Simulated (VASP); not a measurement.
# ZrS2 (C2/m) in VASP: single point with PBE+D3(BJ)

Aim: the single point of ZrS2 with PBE+D3(BJ).

All numbers are computed with VASP 6.6.1; they aren't measurements. Logs are shortened: lines on timing, memory, paths and dates and some standing lists are left out, and cuts for length are marked.

## (1) The cell of the first run

Symmetry: C2/m, No. 12, monoclinic system. The conventional cell has a = 25.349 Å, b = 3.635 Å, c = 5.722 Å, α = 90.00°, β = 96.48°, γ = 90.00°. Zr (site symmetry m) has 7 S at 2.56 to 2.78 Å and 5 Zr at 3.46 to 3.64 Å within 3.7 Å. Within 3.4 Å of Zr (site symmetry m) lie 6 S at 2.56 Å. S (site symmetry m) has 1 S at 1.82 Å within 2.4 Å. S (site symmetry m) has 3 Zr at 2.56 Å and 11 S at 3.46 to 3.64 Å within 3.7 Å. S (site symmetry m) has 3 Zr at 2.56 Å and 12 S at 3.50 to 3.64 Å within 3.7 Å. S (site symmetry m) has 3 Zr at 2.56 Å and 12 S at 3.50 to 3.64 Å within 3.7 Å.

## (2) Single point, PBE+D3(BJ) (the part above a cut slid along it)

INCAR

```
SYSTEM = ZrS2
PREC = Accurate
ENCUT = 520
EDIFF = 1E-6
ISMEAR = 0
SIGMA = 0.05
LREAL = .False.
LASPH = .True.
NELM = 100
ALGO = Normal
ISIF = 2
LWAVE = .False.
LCHARG = .False.
GGA = PE
IVDW = 12
NBANDS = 60
ISYM = 0
```

KPOINTS

```
Automatic mesh
0
Gamma
  7 5 2
  0 0 0
```

POSCAR

```
ZrS2
1.0
    1.8177468622     -3.1484299206      0.0000000000
    0.0000000000      0.0000000000     -5.7220639572
   11.8153546043      4.7226448810     -4.2915479679
Zr S
4 8
Direct
    0.4375000000     -0.0937500000      0.1250000000
   -0.1875000000     -0.2812500000      0.3750000000
    0.1875000000     -0.4687500000      0.6250000000
   -0.4375000000     -0.6562500000      0.8750000000
    0.0208333334      0.0260313549      0.9583333333
   -0.1041666666      0.5885313549      0.2083333333
    0.2708333334      0.4010313549      0.4583333333
   -0.3541666666      0.2135313549      0.7083333333
    0.9791666666      0.2239686451      0.0416666667
    0.3541666667      0.0364686451      0.2916666667
   -0.2708333333     -0.1510313549      0.5416666667
    0.1041666667     -0.3385313549      0.7916666667
```

Potentials or basis: VASP PAW PBE potentials, release 64 (Zr_sv, S).

On the command line:

```sh
$ cat potpaw_PBE.64/Zr_sv/POTCAR potpaw_PBE.64/S/POTCAR > POTCAR
$ mpirun -np 1 vasp_std > vasp.out
```

OUTCAR:

```text
SYSTEM = ZrS2
   PREC = Accurate
   ENCUT = 520
   EDIFF = 1E-6
   ISMEAR = 0
   LREAL = .False.
   LASPH = .True.
   NELM = 100
   ISIF = 2
   GGA = PE
   IVDW = 12
   ISYM = 0
 IVDW          = 12

 ion  position               nearest neighbor table
   1  0.438  0.906  0.125-   9 2.56   6 2.56   9 2.56   6 2.56  10 2.56   5 2.78   5 2.78   4 3.46
                             2 3.64   2 3.64
   2  0.812  0.719  0.375-   7 2.56  10 2.56  10 2.56   7 2.56   6 2.56  11 2.56   3 3.64   1 3.64
                             1 3.64   3 3.64
   3  0.188  0.531  0.625-   8 2.56  11 2.56  11 2.56   8 2.56   7 2.56  12 2.56   4 3.64   2 3.64
                             2 3.64   4 3.64
   4  0.562  0.344  0.875-   5 2.56  12 2.56  12 2.56   5 2.56   8 2.56   9 2.78   9 2.78   1 3.46
                             3 3.64   3 3.64
   5  0.021  0.026  0.958-   9 1.82   4 2.56   4 2.56   1 2.78   1 2.78
   6  0.896  0.589  0.208-   1 2.56   1 2.56   2 2.56
   7  0.271  0.401  0.458-   2 2.56   2 2.56   3 2.56
   8  0.646  0.214  0.708-   3 2.56   3 2.56   4 2.56
   9  0.979  0.224  0.042-   5 1.82   1 2.56   1 2.56   4 2.78   4 2.78
  10  0.354  0.036  0.292-   2 2.56   2 2.56   1 2.56
  11  0.729  0.849  0.542-   3 2.56   3 2.56   2 2.56
  12  0.104  0.661  0.792-   4 2.56   4 2.56   3 2.56

IMPORTANT INFORMATION: All symmetrisations will be switched off!
NOSYMM: (Re-)initialisation of all symmetry stuff for point group C_1.

----------------------------------------------------------------------------------------

                                     Primitive cell

  volume of cell :     261.9812

  direct lattice vectors                    reciprocal lattice vectors
     1.817746862 -3.148429921  0.000000000     0.103149676 -0.258065137  0.000000000
     0.000000000  0.000000000 -5.722063957    -0.051574838 -0.029776747 -0.174762115
    11.815354604  4.722644881 -4.291547968     0.068766451  0.039702329  0.000000000

  length of vectors
     3.635493724  5.722063957 13.428453487     0.277916302  0.184630484  0.079404658

  position of ions in fractional coordinates (direct lattice)
     0.437500000  0.906250000  0.125000000
     0.812500000  0.718750000  0.375000000
     0.187500000  0.531250000  0.625000000
     0.562500000  0.343750000  0.875000000
     0.020833333  0.026031355  0.958333333
     0.895833333  0.588531355  0.208333333
     0.270833333  0.401031355  0.458333333
     0.645833333  0.213531355  0.708333333
     0.979166667  0.223968645  0.041666667
     0.354166667  0.036468645  0.291666667
     0.729166667  0.848968645  0.541666667
     0.104166667  0.661468645  0.791666667

  ion indices of the primitive-cell ions
   primitive index   ion index
                 1           1
                 2           2
                 3           3
                 4           4
                 5           5
                 6           6
                 7           7
                 8           8
                 9           9
                10          10
                11          11
                12          12

----------------------------------------------------------------------------------------

 KPOINTS: Automatic mesh

Automatic generation of k-mesh.
 Grid dimensions read from file:
 generate k-points for:    7    5    2

 Generating k-lattice:

  Cartesian coordinates                     Fractional coordinates (reciprocal lattice)
     0.014735668 -0.036866448  0.000000000     0.142857143  0.000000000  0.000000000
    -0.010314968 -0.005955349 -0.034952423     0.000000000  0.200000000  0.000000000
     0.034383225  0.019851164  0.000000000     0.000000000  0.000000000  0.500000000

  Length of vectors
     0.039702329  0.036926097  0.039702329

  Shift w.r.t. Gamma in fractional coordinates (k-lattice)
     0.000000000  0.000000000  0.000000000

 -----------------------------------------------------------------------------
|                                                                             |
|           W    W    AA    RRRRR   N    N  II  N    N   GGGG   !!!           |
|           W    W   A  A   R    R  NN   N  II  NN   N  G    G  !!!           |
|           W    W  A    A  R    R  N N  N  II  N N  N  G       !!!           |
|           W WW W  AAAAAA  RRRRR   N  N N  II  N  N N  G  GGG   !            |
|           WW  WW  A    A  R   R   N   NN  II  N   NN  G    G                |
|           W    W  A    A  R    R  N    N  II  N    N   GGGG   !!!           |
|                                                                             |
|     Your reciprocal lattice and k-lattice belong to different lattice       |
|     classes:                                                                |
|                                                                             |
|        The reciprocal lattice is base-centered monoclinic,                  |
|        whereas your k-lattice is triclinic.                                 |
|                                                                             |
|     Results are often still useful ...                                      |
|                                                                             |
 -----------------------------------------------------------------------------

 WARNING: IBZKPT: internal override: KBLOWUP is changed to .FALSE.
      ... skipping the blow-up phase ...

 Subroutine IBZKPT returns following result:
 ===========================================

 Found     36 irreducible k-points:

 Following reciprocal coordinates:
            Coordinates               Weight
  0.000000  0.000000  0.000000      1.000000
  0.142857  0.000000  0.000000      2.000000
  0.285714  0.000000  0.000000      2.000000
  0.428571  0.000000  0.000000      2.000000
  0.000000  0.200000 -0.000000      2.000000
  0.142857  0.200000 -0.000000      2.000000
[... 16 lines left out ...]
  0.000000  0.200000  0.500000      2.000000
  0.142857  0.200000  0.500000      2.000000
 [... further k-points ...]
   k-points           NKPTS =     36   k-points in BZ     NKDIM =     36   number of bands    NBANDS=     60
   number of dos      NEDOS =    301   number of ions     NIONS =     12
   total plane-waves  NPLWV = 134400
   dimension x,y,z NGX =    28 NGY =   48 NGZ =  100
   dimension x,y,z NGXF=    56 NGYF=   96 NGZF=  200
   ions per type =               4   8
   NGX,Y,Z   is equivalent  to a cutoff of  12.80, 13.95, 12.38 a.u.
   NGXF,Y,Z  is equivalent  to a cutoff of  25.61, 27.89, 24.76 a.u.
 SYSTEM =  ZrS2
   PREC   = accura    normal or accurate (medium, high low for compatibility)
   ISTART =      0    job   : 0-new  1-cont  2-samecut
   ICHARG =      2    charge: 1-file 2-atom 10-const
   ISPIN  =      1    spin polarized calculation?
   LNONCOLLINEAR =      F non collinear calculations
   LSORBIT =      F    spin-orbit coupling
   LASPH  =      T    aspherical Exc in radial PAW
   ENCUT  =  520.0 eV  38.22 Ry    6.18 a.u.   6.76 10.64 24.97*2*pi/ulx,y,z
   NELM   =    100;   NELMIN=  2; NELMDL= -5     # of ELM steps
   EDIFF  = 0.1E-05   stopping-criterion for ELM
   LREAL  =      F    real-space projection
   EDIFFG = 0.1E-04   stopping-criterion for IOM
   NSW    =      0    number of steps for IOM
   IBRION =     -1    ionic relax: 0-MD 1-quasi-New 2-CG
   NFREE  =      0    steps in history (QN), initial steepest desc. (CG)
   ISIF   =      2    stress and relaxation
   ISYM   =      0    0-nonsym 1-usesym 2-fastsym
   POTIM  = 0.5000    time-step for ionic-motion
   TEBEG  =    0.0;   TEEND  =   0.0 temperature during run
   PSTRESS=    0.0 pullay stress
   NELECT =      96.0000    total number of electrons
   NUPDOWN=      -1.0000    fix difference up-down
   EMIN   =  10.00;   EMAX   =-10.00  energy-range for DOS
   EFERMI =   0.00;   METHOD = LEGACY
   ISMEAR =     0;   SIGMA  =   0.05  broadening in eV -4-tet -1-fermi 0-gaus
   EFERMI_NEDOS =   21; number of points for ismear=-14 and -15
   IALGO  =     38    algorithm
   IMIX   =      4    mixing-type and parameters
     AMIX     =   0.40;   BMIX     =  1.00
     AMIX_MAG =   1.60;   BMIX_MAG =  1.00
  volume/ion in A,a.u.               =      21.83       147.33
  Fermi-wavevector in a.u.,A,eV,Ry     =   1.171499  2.213812 18.672766  1.372410
  Thomas-Fermi vector in A             =   2.307942
   LORBIT       =      0    0 simple, 1 ext, 2 COOP (PROOUT), +10 PAW based schemes
   GGA     = PE    functional components
   LHFCALC =     F    Hartree Fock is set to
   AEXX    =    0.0000 exact exchange contribution
   IVDW    =    12    specifies the selected vdW correction
   LEPSILON=     F    determine dielectric tensor
   LRPA    =     F    only Hartree local field effects (RPA)
 non-spin polarized calculation
 Gauss-broadening in eV      SIGMA  =   0.05
  energy-cutoff  :      520.00
  volume of cell :      261.98
 maximum number of plane-waves:      7088
   NGX = 13   NGY = 21   NGZ = 49

 number of electron      96.0000004 magnetization

 Free energy of the ion-electron system (eV)
  ---------------------------------------------------
  ext. energy  EPLUGINS =         0.00000000
  ---------------------------------------------------
  free energy    TOTEN  =       -81.89842038 eV

  energy without entropy =      -81.88913049  energy(sigma->0) =      -81.89377544

 E-fermi :   6.5192     XC(G=0):  -9.7501

 val. band max:        6.5158097093   @ k =   0.2857   0.4000  -0.0000
 cond. band min:       6.5266691704   @ k =   0.4286   0.2000  -0.0000
 fundamental gap:      0.0108594611
 Fermi energy:         6.5192067159

 k-point     1 :       0.0000    0.0000    0.0000
  band No.  band energies     occupation
      1     -43.6125      2.00000
      2     -43.6008      2.00000
      3     -43.2921      2.00000
      4     -43.2814      2.00000
      5     -21.8377      2.00000
      6     -21.7105      2.00000
[... 1501 lines left out ...]
     59       8.5242      0.00000
     60       8.9737      0.00000

 [... further k-points ...]

------------------------ aborting loop because EDIFF is reached ----------------------------------------

 Edisp (eV)   -4.32495

 E8    (eV) :    -1.8319

  FORCE on cell =-STRESS in cart. coord.  units (eV):
  Direction    XX          YY          ZZ          XY          YZ          ZX
  --------------------------------------------------------------------------------------
  -------------------------------------------------------------------------------------
  Total      -1.02198    -0.37531    12.83151    -0.57264    -1.70697    -2.97982
  in kB      -6.25004    -2.29527    78.47265    -3.50206   -10.43919   -18.22344
  external pressure =       23.31 kB  Pullay stress =        0.00 kB

 VOLUME and BASIS-vectors are now :
 -----------------------------------------------------------------------------
  energy-cutoff  :      520.00
  volume of cell :      261.98
      direct lattice vectors                 reciprocal lattice vectors
     1.817746862 -3.148429921  0.000000000     0.103149676 -0.258065137  0.000000000
     0.000000000  0.000000000 -5.722063957    -0.051574838 -0.029776747 -0.174762115
    11.815354604  4.722644881 -4.291547968     0.068766451  0.039702329  0.000000000

 POSITION                                       TOTAL-FORCE (eV/Angst)
 -----------------------------------------------------------------------------------
      2.27218     -0.78711     -5.72206         0.743725      0.426980      1.015210
      5.90768     -0.78711     -5.72206         0.476978      0.270718      0.175938
      7.72542      2.36132     -5.72206        -0.477129     -0.270803     -0.175942
     11.36092      2.36132     -5.72206        -0.743604     -0.426912     -1.015176
     11.36092      4.46028     -4.26169        -3.106808     -1.792598      7.665016
      4.08993     -1.83658     -4.26169        -0.422773     -0.241479      0.145280
      5.90768      1.31185     -4.26169         0.016329      0.010404      0.110653
      9.54317      1.31185     -4.26169         0.674908      0.386442      0.180887
      2.27218     -2.88606     -1.46038         3.106981      1.792699     -7.664955
      4.08993      0.26237     -1.46038        -0.674962     -0.386473     -0.180823
      7.72542      0.26237     -7.18244        -0.016370     -0.010427     -0.110662
      9.54317      3.41080     -7.18244         0.422725      0.241450     -0.145427
 -----------------------------------------------------------------------------------
    total drift:                               -0.000016     -0.000004      0.000038

  FREE ENERGIE OF THE ION-ELECTRON SYSTEM (eV)
  ---------------------------------------------------
  free  energy   TOTEN  =       -86.2233746397 eV

  energy  without entropy=      -86.2140847516  energy(sigma->0) =      -86.21872970
```

It took 6.4 min on 1 thread of Intel Xeon 6975P-C (Granite Rapids), shared host; peak memory 0.62 GiB.

Results:

- Free energy: -86.2234 eV
- Pressure: 2.3 GPa
- Largest force: 8.463 eV/Å
- Band gap on the k mesh: zero (bands 48 and 49 overlap by 0.18 eV)
- Dispersion energy per atom: -0.360 eV

Forces in eV/Å, atoms in the order of the input:
```
Zr   0.744  0.427  1.015
Zr   0.477  0.271  0.176
Zr  -0.477 -0.271 -0.176
Zr  -0.744 -0.427 -1.015
S   -3.107 -1.793  7.665
S   -0.423 -0.241  0.145
S    0.016  0.010  0.111
S    0.675  0.386  0.181
S    3.107  1.793 -7.665
S   -0.675 -0.386 -0.181
S   -0.016 -0.010 -0.111
S    0.423  0.241 -0.145
```

Caveat: the cell differs from its parent crystal (the part above a cut slid along it); the stress differs along the axes, from -1 to 8 GPa; forces of over 1 eV/Å act on the atoms, so gaps and moduli don't describe the material at rest.
